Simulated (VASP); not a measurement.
# Co2Ge (P6_3/mmc) in VASP: notebook, part 2 of 2

VASP 6.6.1. Earlier steps stand in the parts before.

**3. Single point, PBEsol**

This run uses another cell than the first one, of 10.48 Å³/atom, 1.047 times its volume.

Input file INCAR:

```
SYSTEM = Co2Ge
PREC     = Accurate       ! precision mode
ENCUT    = 520            ! plane-wave cutoff, eV
EDIFF    = 1E-7           ! SCF threshold, eV
ISMEAR   = 0              ! smearing method
SIGMA    = 0.1            ! smearing width, eV
LREAL    = .False.        ! projectors in reciprocal space
LASPH    = .True.         ! aspherical terms in the spheres
NELM     = 60             ! most SCF steps
ALGO     = Fast           ! electronic algorithm
ISIF     = 2              ! what is computed and relaxed
LWAVE    = .False.        ! write WAVECAR
LCHARG   = .False.        ! write CHGCAR
GGA      = PS             ! functional
NBANDS   = 41             ! bands
```

Input file KPOINTS:

```
regular mesh
0
Gamma
  12 12 8
  0 0 0
```

Input file POSCAR:

```
Co2Ge
1.0
    3.8797280033      0.0000000000      0.0000000000
   -1.9398640017      3.3599430106      0.0000000000
    0.0000000000      0.0000000000      4.8220125675
Co Ge
4 2
Direct
    0.6666666667      0.3333333333      0.2500000000
    0.0000000000      0.0000000000      0.5000000000
    0.0000000000      0.0000000000      0.0000000000
    0.3333333333      0.6666666667      0.7500000000
    0.3333333333      0.6666666667      0.2500000000
    0.6666666667      0.3333333333      0.7500000000
```

Potentials or basis: VASP PAW PBE potentials, release 64 (Co, Ge_d).

Launch:

```sh
> cat potpaw_PBE.64/Co/POTCAR potpaw_PBE.64/Ge_d/POTCAR > POTCAR
> mpirun -np 1 vasp_std > vasp.out
```

OUTCAR:

```text
SYSTEM = Co2Ge
   PREC = Accurate
   ENCUT = 520
   EDIFF = 1E-7
   ISMEAR = 0
   LREAL = .False.
   LASPH = .True.
   NELM = 60
   ISIF = 2
   GGA = PS

 ion  position               nearest neighbor table
   1  0.667  0.333  0.250-   5 2.24   5 2.24   5 2.24   6 2.41   6 2.41   2 2.54   3 2.54   2 2.54
                             3 2.54   2 2.54   3 2.54
   2  0.000  0.000  0.500-   3 2.41   3 2.41   4 2.54   5 2.54   6 2.54   1 2.54   4 2.54   5 2.54
                             1 2.54   6 2.54   1 2.54   6 2.54   4 2.54   5 2.54
   3  0.000  0.000  0.000-   2 2.41   2 2.41   4 2.54   5 2.54   6 2.54   1 2.54   4 2.54   5 2.54
                             1 2.54   6 2.54   1 2.54   6 2.54   4 2.54   5 2.54
   4  0.333  0.667  0.750-   6 2.24   6 2.24   6 2.24   5 2.41   5 2.41   2 2.54   3 2.54   3 2.54
                             2 2.54   3 2.54   2 2.54
   5  0.333  0.667  0.250-   1 2.24   1 2.24   1 2.24   4 2.41   4 2.41   3 2.54   2 2.54   3 2.54
                             2 2.54   3 2.54   2 2.54
   6  0.667  0.333  0.750-   4 2.24   4 2.24   4 2.24   1 2.41   1 2.41   3 2.54   2 2.54   2 2.54
                             3 2.54   2 2.54   3 2.54

  LATTYP: Found a hexagonal cell.
 ALAT       =     3.8797280033
 C/A-ratio  =     1.2428738724

  Lattice vectors:

 A1 = (   3.8797280033,   0.0000000000,   0.0000000000)
 A2 = (  -1.9398640017,   3.3599430106,   0.0000000000)
 A3 = (   0.0000000000,   0.0000000000,   4.8220125675)

Analysis of symmetry for initial positions (statically):
=====================================================================
 Subroutine PRICEL returns:
 Original cell was already a primitive cell.

 Routine SETGRP: Setting up the symmetry group for a
 hexagonal supercell.

 Subroutine GETGRP returns: Found 24 space group operations
 (whereof 12 operations were pure point group operations)
 out of a pool of 24 trial point group operations.

The static configuration has the point symmetry D_3d.
 The point group associated with its full space group is D_6h.

[... 138 lines left out ...]
   IALGO  =     68    algorithm
   IMIX   =      4    mixing-type and parameters
     AMIX     =   0.40;   BMIX     =  1.00
     AMIX_MAG =   1.60;   BMIX_MAG =  1.00
  volume/ion in A,a.u.               =      10.48        70.70
  Fermi-wavevector in a.u.,A,eV,Ry     =   1.646952  3.112288 36.905141  2.712451
  Thomas-Fermi vector in A             =   2.736493
   LORBIT       =      0    0 simple, 1 ext, 2 COOP (PROOUT), +10 PAW based schemes
   GGA     = PS    functional components
   LHFCALC =     F    Hartree Fock is set to
   AEXX    =    0.0000 exact exchange contribution
   IVDW    =     0    specifies the selected vdW correction
   LEPSILON=     F    determine dielectric tensor
   LRPA    =     F    only Hartree local field effects (RPA)
 non-spin polarized calculation
 RMM-DIIS sequential band-by-band and
 Gauss-broadening in eV      SIGMA  =   0.10
  energy-cutoff  :      520.00
  volume of cell :       62.86
 maximum number of plane-waves:      1715
 NGX is ok and might be reduce to    30
   NGX = 15   NGY = 15   NGZ = 17

 number of electron      63.9999949 magnetization

 Free energy of the ion-electron system (eV)
  ---------------------------------------------------
  ext. energy  EPLUGINS =         0.00000000
  ---------------------------------------------------
  free energy    TOTEN  =       -41.67002437 eV

  energy without entropy =      -41.64137969  energy(sigma->0) =      -41.65570203

 E-fermi :  11.7127     XC(G=0): -14.1046

 val. band max:       11.7090188008   @ k =   0.2500   0.0000   0.2500
 cond. band min:      11.7135615926   @ k =   0.3333   0.0000   0.1250
 fundamental gap:      0.0045427918
 Fermi energy:        11.7127016623

 k-point     1 :       0.0000    0.0000    0.0000
  band No.  band energies     occupation
      1     -12.7121      2.00000
      2     -12.7021      2.00000
      3     -12.6782      2.00000
      4     -12.6782      2.00000
      5     -12.6386      2.00000
      6     -12.6386      2.00000
[... 1045 lines left out ...]
     40      18.0718      0.00000
     41      20.3957      0.00000

 [... further k-points ...]
[... 5 lines left out ...]
  --------------------------------------------------------------------------------------
  -------------------------------------------------------------------------------------
  Total        5.9584724      5.9584724      5.8741752     -0.0000000     -0.0000000      0.0000000
  in kB      151.8741934    151.8741934    149.7255604     -0.0000000     -0.0000000      0.0000000
  external PRESSURE =     151.1579824 kB  Pullay stress =       0.0000000 kB

 VOLUME and BASIS-vectors are now :
 -----------------------------------------------------------------------------
  energy-cutoff  :      520.00
  volume of cell :       62.86
      direct lattice vectors                 reciprocal lattice vectors
     3.879728003  0.000000000  0.000000000     0.257750028  0.148812048  0.000000000
    -1.939864002  3.359943011  0.000000000     0.000000000  0.297624096  0.000000000
     0.000000000  0.000000000  4.822012567     0.000000000  0.000000000  0.207382288

 POSITION                                       TOTAL-FORCE (eV/Angst)
 -----------------------------------------------------------------------------------
      1.93986      1.11998      1.20550        -0.000000     -0.000000      0.000000
      0.00000      0.00000      2.41101         0.000000      0.000000      0.000000
      0.00000      0.00000      0.00000        -0.000000      0.000000      0.000000
     -0.00000      2.23996      3.61651        -0.000000      0.000000      0.000000
     -0.00000      2.23996      1.20550        -0.000000     -0.000000      0.000000
      1.93986      1.11998      3.61651         0.000000      0.000000      0.000000
 -----------------------------------------------------------------------------------
    total drift:                               -0.000000      0.000000      0.000000

  FREE ENERGIE OF THE ION-ELECTRON SYSTEM (eV)
  ---------------------------------------------------
  free  energy   TOTEN  =       -41.6700243658 eV

  energy  without entropy=      -41.6413796918  energy(sigma->0) =      -41.65570203
```

OSZICAR:

```text
N       E                     dE             d eps       ncg     rms          rms(c)
DAV:   1     0.566798824740E+03    0.56680E+03   -0.26942E+04  9225   0.385E+03
DAV:   2     0.509419302500E+02   -0.51586E+03   -0.48814E+03  7790   0.717E+02
DAV:   3    -0.417529149003E+02   -0.92695E+02   -0.87717E+02  7816   0.225E+02
DAV:   4    -0.467165918770E+02   -0.49637E+01   -0.49213E+01  9090   0.619E+01
[... 10 lines left out ...]
RMM:  15    -0.416700206444E+02   -0.15218E-04   -0.21583E-04 14356   0.664E-02    0.202E-02
RMM:  16    -0.416700255026E+02   -0.48582E-05   -0.33528E-05 13583   0.291E-02    0.172E-02
RMM:  17    -0.416700240326E+02    0.14700E-05   -0.70200E-06 12975   0.158E-02    0.380E-03
RMM:  18    -0.416700242968E+02   -0.26420E-06   -0.26408E-06 12271   0.710E-03    0.130E-03
RMM:  19    -0.416700243658E+02   -0.69000E-07   -0.41222E-07  7338   0.374E-03
   1 F= -.41670024E+02 E0= -.41655702E+02  d E =-.286447E-01
```

stdout:

```text
POSCAR found type information on POSCAR CoGe
[... 32 lines left out ...]
 num prob  num prob  num prob  num prob  num prob  num prob  num prob  num prob  num prob  num prob  num prob  num prob  num prob  num prob  num prob  num prob  num prob  num prob  num prob  num prob  num prob  num prob  num prob  num prob  num prob  num prob  num prob  num prob  num prob  num prob  num prob  num prob  num prob  num prob  num prob  num prob  num prob  num prob  num prob  num prob  num prob  num prob  num prob  num prob  num prob  num prob  num prob  num prob  num prob  num prob  num prob  num prob  num prob  num prob  num prob  num prob  num prob  num prob  num prob  num prob  num prob  num prob  num prob  num prob  num prob  num prob RMM:  19    -0.416700243658E+02   -0.69000E-07   -0.41222E-07  7338   0.374E-03
```

Wall time 3.2 min (1 thread of Intel Xeon 6975P-C (Granite Rapids), shared host); peak memory 0.31 GiB.

What came out:

| Item | Value |
| --- | --- |
| Free energy | -41.6700 eV |
| Pressure | 15.1 GPa |
| Band gap on the k mesh | zero (band 32 reaches 12.04 eV, above the bottom of band 33 at 11.34 eV) |

Caveat: the PAW data sets were made with another functional, which shifts forces and pressure a little.

**4. Single point, PBEsol**

This run uses another cell than the first one, of 10.74 Å³/atom, 1.073 times its volume.

Input file INCAR:

```
SYSTEM = Co2Ge
ALGO = Fast ; EDIFF = 1E-6
ENCUT = 520 ; GGA = PS
ISIF = 2 ; ISMEAR = 0
LASPH = .TRUE. ; LCHARG = .FALSE.
LREAL = .FALSE. ; LWAVE = .FALSE.
NBANDS = 41 ; NELM = 100
PREC = Accurate ; SIGMA = 0.1
```

Input file KPOINTS:

```
k-points
0
G
  12 12 8
  0 0 0
```

POSCAR, as its differences from that of step 3:

```diff
@@ -2,5 +2,5 @@
 1.0
-    3.8797280033      0.0000000000      0.0000000000
-   -1.9398640017      3.3599430106      0.0000000000
-    0.0000000000      0.0000000000      4.8220125675
+    3.9091509408      0.0000000000      0.0000000000
+   -1.9545754704      3.3854240219      0.0000000000
+    0.0000000000      0.0000000000      4.8687822596
 Co Ge
```

Launch:

```sh
> cat potpaw_PBE.64/Co/POTCAR potpaw_PBE.64/Ge_d/POTCAR > POTCAR
> mpirun -np 1 vasp_std > vasp.out
```

It took 2.9 min on 1 thread of Intel Xeon 6975P-C (Granite Rapids), shared host; peak memory 0.32 GiB.

It converged, with:

```yaml
Free_energy: -41.7836 eV
Pressure: 8.1 GPa
Band_gap_on_the_k_mesh: zero (band 32 reaches 11.64 eV, above the bottom of band 33 at 10.96 eV)
```

Stress tensor (GPa, compression positive):
```
8.14 0.00 0.00
0.00 8.14 0.00
0.00 0.00 7.96
```

Levels at points of the mesh, in eV from the Fermi level:
```csv
k point,band 28,band 29,band 30,band 31,band 32,band 33,band 34,band 35,band 36,band 37
"(0.00, 0.00, 0.00)",-0.41,-0.41,-0.14,0.32,0.32,1.09,3.19,3.67,3.87,3.87
"(0.50, 0.00, 0.00)",-0.63,-0.63,-0.50,-0.48,-0.33,-0.17,0.24,0.37,1.93,2.79
"(0.00, 0.00, 0.50)",-0.54,-0.32,-0.32,-0.32,-0.32,2.47,2.47,4.35,4.35,4.35
"(0.50, 0.00, 0.50)",-0.85,-0.79,-0.79,-0.40,-0.40,0.02,0.02,1.92,1.92,3.77
```

Caveat: the PAW data sets were made with another functional, which shifts forces and pressure a little. Spin polarisation is off, so any magnetic state and its effect on volume and gap are missing.

**5. Overview**

```csv
cell,further INCAR settings,gap on the mesh (eV),pressure (GPa)
"a = 3.826, b = 3.826, c = 4.739 Å, angles 90.0, 90.0, 120.0°, 6 atoms",ALGO = Fast; EDIFF = 1e-06; NBANDS = 41,none,30.2
"a = 3.880, b = 3.880, c = 4.822 Å, angles 90.0, 90.0, 120.0°, 6 atoms",ALGO = Fast; EDIFF = 1e-07; NBANDS = 41,none,15.1
"a = 3.909, b = 3.909, c = 4.869 Å, angles 90.0, 90.0, 120.0°, 6 atoms",ALGO = Fast; EDIFF = 1e-06; NBANDS = 41,none,8.1
```

Alike in all rows: task single point; level PBEsol; potentials or basis VASP PAW PBE potentials, release 64 (Co, Ge_d); no spin polarisation; k mesh 12 × 12 × 8; cutoff (eV) 520; smearing gaussian 0.1 eV.

Caveats: the PAW data sets were made with another functional, which shifts forces and pressure a little.

Total energies depend on the potentials used, so only differences within one code and one set of settings carry meaning.
